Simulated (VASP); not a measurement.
Set up this calculation in VASP 6.6.1, as the native input.

| Quantity | Value |
| --- | --- |
| Task | single point |
| Functional | PBEsol |
| Potentials or basis | VASP PAW PBE potentials, release 64 (Sn_d, As) |
| Cutoff | 400 eV |
| k mesh | 8 × 8 × 8 |
| Occupations | gaussian, width 0.02 eV |
| Spin | no spin polarisation |
| Further INCAR settings | ALGO = Normal; EDIFF = 1e-07 |

The structure of SnAs lies in POSCAR:

```
SnAs
1.0
    0.0000000000      2.8405000000      2.8405000000
    2.8405000000      0.0000000000      2.8405000000
    2.8405000000      2.8405000000      0.0000000000
Sn As
1 1
Direct
    0.0000000000      0.0000000000      0.0000000000
    0.5000000000      0.5000000000      0.5000000000
```

One way to write it, as run:

INCAR

```
SYSTEM = SnAs
  PREC = Accurate
  ENCUT = 400
  EDIFF = 1E-7
  ISMEAR = 0
  SIGMA = 0.02
  LREAL = .False.
  LASPH = .True.
  NELM = 60
  ALGO = Normal
  ISIF = 2
  LWAVE = .False.
  LCHARG = .False.
  GGA = PS
```

KPOINTS

```
Automatic mesh
0
Gamma
  8 8 8
  0 0 0
```

Potentials or basis: VASP PAW PBE potentials, release 64 (Sn_d, As).

Launch:

```bash
$ cat potpaw_PBE.64/Sn_d/POTCAR potpaw_PBE.64/As/POTCAR > POTCAR
$ mpirun -np 1 vasp_std > vasp.out
```

It gave:

```yaml
Pressure: 1.4 GPa
Band_gap_on_the_k_mesh: none (metal or under the smearing width)
```

Caveat: the PAW data sets were made with another functional, which shifts forces and pressure a little.

Wall time 6.5 s on 1 thread of Intel(R) Xeon(R) 6975P-C (Granite Rapids) (shared host), peak memory 0.16 GiB.
